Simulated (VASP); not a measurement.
# RbLuSe2 (R-3m) in VASP: further runs, part 3 of 3

VASP 6.6.1. Earlier steps stand in the parts before.

## 5. Single point, r2SCAN

This run uses another cell than the first one, of 29.43 Å³/atom.

POSCAR reads:

```
RbLuSe2
1.0
    2.0696768308      1.1949284754      7.9341859785
   -2.0696768308      1.1949284754      7.9341859785
    0.0000000000     -2.3898569508      7.9341859785
Rb Lu Se
1 1 2
Direct
    0.0000000000      0.0000000000      0.0000000000
    0.5000000000      0.5000000000      0.5000000000
    0.2308960423      0.2308960423      0.2308960423
    0.7691039577      0.7691039577      0.7691039577
```

INCAR.step1 reads:

```
PREC     = Accurate       # precision mode
ENCUT    = 520            # plane-wave cutoff, eV
ISMEAR   = 0              # smearing method
SIGMA    = 0.01           # smearing width, eV
LREAL    = False          # projectors in reciprocal space
LASPH    = True           # aspherical terms in the spheres
NELM     = 100            # most SCF steps
NBANDS   = 31             # bands
GGA      = PE             # functional
ALGO     = Normal         # electronic algorithm
EDIFF    = 1E-4           # SCF threshold, eV
LWAVE    = True           # write WAVECAR
LCHARG   = False          # write CHGCAR
```

INCAR.step2 reads:

```
PREC     = Accurate       # precision mode
ENCUT    = 520            # plane-wave cutoff, eV
EDIFF    = 1E-7           # SCF threshold, eV
ISMEAR   = 0              # smearing method
SIGMA    = 0.01           # smearing width, eV
LREAL    = False          # projectors in reciprocal space
LASPH    = True           # aspherical terms in the spheres
NELM     = 100            # most SCF steps
ALGO     = Normal         # electronic algorithm
ISIF     = 2              # what is computed and relaxed
LWAVE    = False          # write WAVECAR
LCHARG   = False          # write CHGCAR
METAGGA  = R2SCAN         # meta-GGA
LMIXTAU  = True         
NBANDS   = 31             # bands
ISTART   = 1
```

KPOINTS reads:

```
regular mesh
0
Gamma
  6 6 6
```

Potentials or basis: VASP PAW PBE potentials, release 64 (Rb_sv, Lu, Se).

The run is started by

```sh
> cat potpaw_PBE.64/Rb_sv/POTCAR potpaw_PBE.64/Lu/POTCAR potpaw_PBE.64/Se/POTCAR > POTCAR
> cp INCAR.step1 INCAR
> mpirun -np 1 vasp_std > vasp.out
> cp INCAR.step2 INCAR
> mpirun -np 1 vasp_std > vasp.out
```

OUTCAR:

```text
PREC = Accurate
   ENCUT = 520
   EDIFF = 1E-7
   ISMEAR = 0
   LREAL = False
   LASPH = True
   NELM = 100
   ISIF = 2
   METAGGA = R2SCAN
   ISTART = 1

 ion  position               nearest neighbor table
   1  0.000  0.000  0.000-   4 3.41   4 3.41   3 3.41   3 3.41   4 3.41   3 3.41   2 4.63   2 4.63
                             2 4.63   2 4.63   2 4.63   2 4.63
   2  0.500  0.500  0.500-   3 2.84   3 2.84   4 2.84   4 2.84   3 2.84   4 2.84   1 4.63   1 4.63
                             1 4.63   1 4.63   1 4.63   1 4.63
   3  0.231  0.231  0.231-   2 2.84   2 2.84   2 2.84   1 3.41   1 3.41   1 3.41
   4  0.769  0.769  0.769-   2 2.84   2 2.84   2 2.84   1 3.41   1 3.41   1 3.41

  LATTYP: Found a trigonal (rhomboedric) cell.
 ALAT       =     8.2862973267
 COS(alpha) =     0.8752288877

  Lattice vectors:

 A1 = (   2.0696768308,   1.1949284754,   7.9341859785)
 A2 = (  -2.0696768308,   1.1949284754,   7.9341859785)
 A3 = (   0.0000000000,  -2.3898569508,   7.9341859785)

Analysis of symmetry for initial positions (statically):
=====================================================================
 Subroutine PRICEL returns:
 Original cell was already a primitive cell.

 Routine SETGRP: Setting up the symmetry group for a
 trigonal (rhombohedral) supercell.

 Subroutine GETGRP returns: Found 12 space group operations
 (whereof 12 operations were pure point group operations)
 out of a pool of 12 trial point group operations.

The static configuration has the point symmetry D_3d.

Analysis of symmetry for dynamics (positions and initial velocities):
=====================================================================
 Subroutine PRICEL returns:
 Original cell was already a primitive cell.

 Routine SETGRP: Setting up the symmetry group for a
 trigonal (rhombohedral) supercell.

 Subroutine GETGRP returns: Found 12 space group operations
 (whereof 12 operations were pure point group operations)
 out of a pool of 12 trial point group operations.

The dynamic configuration has the point symmetry D_3d.

 Subroutine INISYM returns: Found 12 space group operations
 (whereof 12 operations are pure point group operations),
 and found     1 'primitive' translations

----------------------------------------------------------------------------------------

                                     Primitive cell

  volume of cell :     117.7330

  direct lattice vectors                    reciprocal lattice vectors
     2.069676831  1.194928475  7.934185979     0.241583610  0.139478362  0.042012291
    -2.069676831  1.194928475  7.934185979    -0.241583610  0.139478362  0.042012291
     0.000000000 -2.389856951  7.934185979     0.000000000 -0.278956724  0.042012291

  length of vectors
     8.286297327  8.286297327  8.286297327     0.282102617  0.282102617  0.282102617

  position of ions in fractional coordinates (direct lattice)
     0.000000000  0.000000000  0.000000000
     0.500000000  0.500000000  0.500000000
     0.230896042  0.230896042  0.230896042
     0.769103958  0.769103958  0.769103958

  ion indices of the primitive-cell ions
   primitive index   ion index
                 1           1
                 2           2
                 3           3
                 4           4

----------------------------------------------------------------------------------------

 KPOINTS: regular mesh

Automatic generation of k-mesh.
 Grid dimensions read from file:
 generate k-points for:    6    6    6

 Generating k-lattice:

  Cartesian coordinates                     Fractional coordinates (reciprocal lattice)
     0.040263935  0.023246394  0.007002049     0.166666667 -0.000000000  0.000000000
    -0.040263935  0.023246394  0.007002049    -0.000000000  0.166666667  0.000000000
     0.000000000 -0.046492787  0.007002049     0.000000000  0.000000000  0.166666667

  Length of vectors
     0.047017103  0.047017103  0.047017103

  Shift w.r.t. Gamma in fractional coordinates (k-lattice)
     0.000000000  0.000000000  0.000000000

 Subroutine IBZKPT returns following result:
 ===========================================

 Found     32 irreducible k-points:

 Following reciprocal coordinates:
            Coordinates               Weight
  0.000000  0.000000  0.000000      1.000000
  0.166667 -0.000000  0.000000      6.000000
  0.333333 -0.000000  0.000000      6.000000
  0.500000 -0.000000  0.000000      3.000000
  0.166667  0.166667  0.000000      6.000000
  0.333333  0.166667  0.000000     12.000000
[... 16 lines left out ...]
  0.500000  0.500000  0.166667      6.000000
 -0.333333  0.500000  0.166667     12.000000
 [... further k-points ...]
   k-points           NKPTS =     32   k-points in BZ     NKDIM =     32   number of bands    NBANDS=     31
   number of dos      NEDOS =    301   number of ions     NIONS =      4
   total plane-waves  NPLWV = 262144
   dimension x,y,z NGX =    64 NGY =   64 NGZ =   64
   dimension x,y,z NGXF=   128 NGYF=  128 NGZF=  128
   ions per type =               1   1   2
   NGX,Y,Z   is equivalent  to a cutoff of  12.84, 12.84, 12.84 a.u.
   NGXF,Y,Z  is equivalent  to a cutoff of  25.68, 25.68, 25.68 a.u.
 SYSTEM =  unknown system
   PREC   = accura    normal or accurate (medium, high low for compatibility)
   ISTART =      1    job   : 0-new  1-cont  2-samecut
   ICHARG =      0    charge: 1-file 2-atom 10-const
   ISPIN  =      1    spin polarized calculation?
   LNONCOLLINEAR =      F non collinear calculations
   LSORBIT =      F    spin-orbit coupling
   LASPH  =      T    aspherical Exc in radial PAW
   ENCUT  =  520.0 eV  38.22 Ry    6.18 a.u.  15.41 15.41 15.41*2*pi/ulx,y,z
   NELM   =    100;   NELMIN=  2; NELMDL=  0     # of ELM steps
   EDIFF  = 0.1E-06   stopping-criterion for ELM
   LREAL  =      F    real-space projection
   EDIFFG = 0.1E-05   stopping-criterion for IOM
   NSW    =      0    number of steps for IOM
   IBRION =     -1    ionic relax: 0-MD 1-quasi-New 2-CG
   NFREE  =      0    steps in history (QN), initial steepest desc. (CG)
   ISIF   =      2    stress and relaxation
   ISYM   =      2    0-nonsym 1-usesym 2-fastsym
   POTIM  = 0.5000    time-step for ionic-motion
   TEBEG  =    0.0;   TEEND  =   0.0 temperature during run
   PSTRESS=    0.0 pullay stress
   NELECT =      46.0000    total number of electrons
   NUPDOWN=      -1.0000    fix difference up-down
   EMIN   =  10.00;   EMAX   =-10.00  energy-range for DOS
   EFERMI =   0.00;   METHOD = LEGACY
   ISMEAR =     0;   SIGMA  =   0.01  broadening in eV -4-tet -1-fermi 0-gaus
   EFERMI_NEDOS =   21; number of points for ismear=-14 and -15
   IALGO  =     38    algorithm
   IMIX   =      4    mixing-type and parameters
     AMIX     =   0.40;   BMIX     =  1.00
     AMIX_MAG =   1.60;   BMIX_MAG =  1.00
  volume/ion in A,a.u.               =      29.43       198.63
  Fermi-wavevector in a.u.,A,eV,Ry     =   1.196818  2.261658 19.488620  1.432373
  Thomas-Fermi vector in A             =   2.332749
   LORBIT       =      0    0 simple, 1 ext, 2 COOP (PROOUT), +10 PAW based schemes
   METAGGA = R2SCAN    functional components
   LHFCALC =     F    Hartree Fock is set to
   AEXX    =    0.0000 exact exchange contribution
   IVDW    =     0    specifies the selected vdW correction
   LEPSILON=     F    determine dielectric tensor
   LRPA    =     F    only Hartree local field effects (RPA)
 non-spin polarized calculation
 Gauss-broadening in eV      SIGMA  =   0.01
  energy-cutoff  :      520.00
  volume of cell :      117.73
 maximum number of plane-waves:      3197
 NGX is ok and might be reduce to    64
   NGX = 31   NGY = 31   NGZ = 31

 number of electron      45.9999996 magnetization

 Free energy of the ion-electron system (eV)
  ---------------------------------------------------
  ext. energy  EPLUGINS =         0.00000000
  ---------------------------------------------------
  free energy    TOTEN  =       -88.45579963 eV

  energy without entropy =      -88.45579963  energy(sigma->0) =      -88.45579963

 E-fermi :   1.3637     XC(G=0):  -9.5026

 val. band max:        1.2888239140   @ k =   0.0000   0.0000   0.0000
 cond. band min:       3.6390174149   @ k =   0.5000   0.5000   0.0000
 fundamental gap:      2.3501935009
 Fermi energy:         1.3636824806

 k-point     1 :       0.0000    0.0000    0.0000
  band No.  band energies     occupation
      1     -55.8914      2.00000
      2     -25.9770      2.00000
      3     -25.9284      2.00000
      4     -25.8494      2.00000
      5     -25.8494      2.00000
      6     -11.2154      2.00000
[... 805 lines left out ...]
     30       8.0995      0.00000
     31       8.2111      0.00000

 [... further k-points ...]
[... 5 lines left out ...]
  --------------------------------------------------------------------------------------
  -------------------------------------------------------------------------------------
  Total        0.1685606      0.1685606      0.1451685      0.0000000      0.0000000      0.0000000
  in kB        2.2938694      2.2938694      1.9755360      0.0000000      0.0000000      0.0000000
  external PRESSURE =       2.1877583 kB  Pullay stress =       0.0000000 kB

 VOLUME and BASIS-vectors are now :
 -----------------------------------------------------------------------------
  energy-cutoff  :      520.00
  volume of cell :      117.73
      direct lattice vectors                 reciprocal lattice vectors
     2.069676831  1.194928475  7.934185979     0.241583610  0.139478362  0.042012291
    -2.069676831  1.194928475  7.934185979    -0.241583610  0.139478362  0.042012291
     0.000000000 -2.389856951  7.934185979     0.000000000 -0.278956724  0.042012291

 POSITION                                       TOTAL-FORCE (eV/Angst)
 -----------------------------------------------------------------------------------
      0.00000      0.00000      0.00000         0.000000     -0.000000     -0.000000
      0.00000      0.00000     11.90128         0.000000      0.000000      0.000000
      0.00000      0.00000      5.49592         0.000000      0.000000      0.028357
      0.00000      0.00000     18.30664         0.000000     -0.000000     -0.028357
 -----------------------------------------------------------------------------------
    total drift:                                0.000000      0.000000     -0.000000

  FREE ENERGIE OF THE ION-ELECTRON SYSTEM (eV)
  ---------------------------------------------------
  free  energy   TOTEN  =       -88.4557996349 eV

  energy  without entropy=      -88.4557996349  energy(sigma->0) =      -88.45579963
```

Wall time 16 min (1 thread of Intel Xeon 6975P-C (Granite Rapids), shared host); peak memory 0.73 GiB.

Results:

- Free energy: -88.4558 eV
- Pressure: 0.2 GPa
- Largest force: 0.028 eV/Å
- Band gap on the k mesh: 2.35 eV (least direct gap 3.17 eV)

Forces in eV/Å, atoms in the order of the input:
```
Rb   0.000  0.000  0.000
Lu   0.000  0.000  0.000
Se   0.000  0.000  0.028
Se   0.000  0.000 -0.028
```

Levels at points of the mesh, in eV from the valence-band top:
```
           k point  band 19  band 20  band 21  band 22  band 23  band 24  band 25  band 26  band 27  band 28
(0.00, 0.00, 0.00)    -1.68    -1.68    -0.35     0.00     0.00     3.17     3.64     3.70     3.70     5.47
(0.50, 0.00, 0.00)    -2.63    -1.46    -1.46    -1.37    -1.04     2.78     4.38     5.05     5.40     6.13
(0.50, 0.50, 0.00)    -2.41    -1.71    -1.55    -0.97    -0.94     2.35     4.56     5.36     5.45     5.56
(0.50, 0.50, 0.50)    -1.64    -1.64    -1.18    -0.10    -0.10     3.67     3.75     3.75     4.24     5.36
```

Caveat: the PAW data sets were made with another functional, which shifts forces and pressure a little; spin-orbit coupling is left out, which moves the levels of the heavy elements. A k mesh can miss the band edges.

## 6. Single point, r2SCAN

This run uses another cell than the first one, of 31.10 Å³/atom.

POSCAR reads:

```
RbLuSe2
1.0
    2.1068147307      1.2163700519      8.0908353137
   -2.1068147307      1.2163700519      8.0908353137
    0.0000000000     -2.4327401039      8.0908353137
Rb Lu Se
1 1 2
Direct
    0.0000000000      0.0000000000      0.0000000000
    0.5000000000      0.5000000000      0.5000000000
    0.2294458109      0.2294458109      0.2294458109
    0.7705541891      0.7705541891      0.7705541891
```

INCAR.step1 reads:

```
SYSTEM = RbLuSe2
ALGO = Normal ; EDIFF = 1E-4
ENCUT = 520 ; GGA = PE
ISMEAR = 0 ; LASPH = .True.
LCHARG = .False. ; LREAL = .False.
LWAVE = .True. ; NBANDS = 31
NELM = 100 ; PREC = Accurate
SIGMA = 0.01
```

INCAR.step2 reads:

```
SYSTEM = RbLuSe2
ALGO = Normal ; EDIFF = 1E-7
ENCUT = 520 ; ISIF = 2
ISMEAR = 0 ; ISTART = 1
LASPH = .True. ; LCHARG = .False.
LMIXTAU = .True. ; LREAL = .False.
LWAVE = .False. ; METAGGA = R2SCAN
NBANDS = 31 ; NELM = 100
PREC = Accurate ; SIGMA = 0.01
```

KPOINTS reads:

```
k-points
0
Gamma
  6 6 6
  0 0 0
```

Potentials or basis: VASP PAW PBE potentials, release 64 (Rb_sv, Lu, Se).

The run is started by

```sh
> cat potpaw_PBE.64/Rb_sv/POTCAR potpaw_PBE.64/Lu/POTCAR potpaw_PBE.64/Se/POTCAR > POTCAR
> cp INCAR.step1 INCAR
> mpirun -np 1 vasp_std > vasp.out
> cp INCAR.step2 INCAR
> mpirun -np 1 vasp_std > vasp.out
```

Wall time 15 min (1 thread of Intel Xeon 6975P-C (Granite Rapids), shared host); peak memory 0.73 GiB.

Results (log left out):

```
Free energy            : -88.4203 eV
Pressure               : -1.8 GPa
Largest force          : 0.028 eV/Å
Band gap on the k mesh : 2.48 eV (least direct gap 2.99 eV)
```

Forces on the atoms (eV/Å):
```
Rb   0.000  0.000  0.000
Lu   0.000  0.000  0.000
Se   0.000  0.000  0.028
Se   0.000  0.000 -0.028
```

Levels at points of the mesh, in eV from the valence-band top:
| k point | band 20 | band 21 | band 22 | band 23 | band 24 | band 25 | band 26 | band 27 |
| --- | --- | --- | --- | --- | --- | --- | --- | --- |
| (0.00, 0.00, 0.00) | -1.60 | -0.33 | 0.00 | 0.00 | 2.99 | 3.60 | 3.71 | 3.71 |
| (0.50, 0.00, 0.00) | -1.37 | -1.34 | -1.24 | -1.01 | 2.87 | 4.39 | 4.87 | 5.27 |
| (0.50, 0.50, 0.00) | -1.53 | -1.44 | -0.93 | -0.90 | 2.48 | 4.40 | 5.24 | 5.33 |
| (0.50, 0.50, 0.50) | -1.57 | -1.08 | -0.08 | -0.08 | 3.60 | 3.75 | 3.75 | 4.09 |

Caveat: the PAW data sets were made with another functional, which shifts forces and pressure a little; spin-orbit coupling is left out, which moves the levels of the heavy elements. A k mesh can miss the band edges.

## 7. Summary

```csv
cell,gap on the mesh (eV),pressure (GPa),largest force (eV/Å)
"a = 8.067 Å, angles 28.9°, 4 atoms, atomic positions A",2.11,4.2,0.03
"a = 8.163 Å, angles 29.0°, 4 atoms, atomic positions B",2.23,2.2,0.03
"a = 8.286 Å, angles 28.9°, 4 atoms, atomic positions C",2.35,0.2,0.03
"a = 8.449 Å, angles 28.9°, 4 atoms, atomic positions D",2.48,-1.8,0.03
```

Alike in all rows: task single point; level r2SCAN; potentials or basis VASP PAW PBE potentials, release 64 (Rb_sv, Lu, Se); no spin polarisation; k mesh 6 × 6 × 6; cutoff (eV) 520; smearing gaussian 0.01 eV.

Caveats: the PAW data sets were made with another functional, which shifts forces and pressure a little; spin-orbit coupling is left out, which moves the levels of the heavy elements; the cell stands under pressure (at least some runs).

Absolute energies hang on the potentials; compare differences alone.
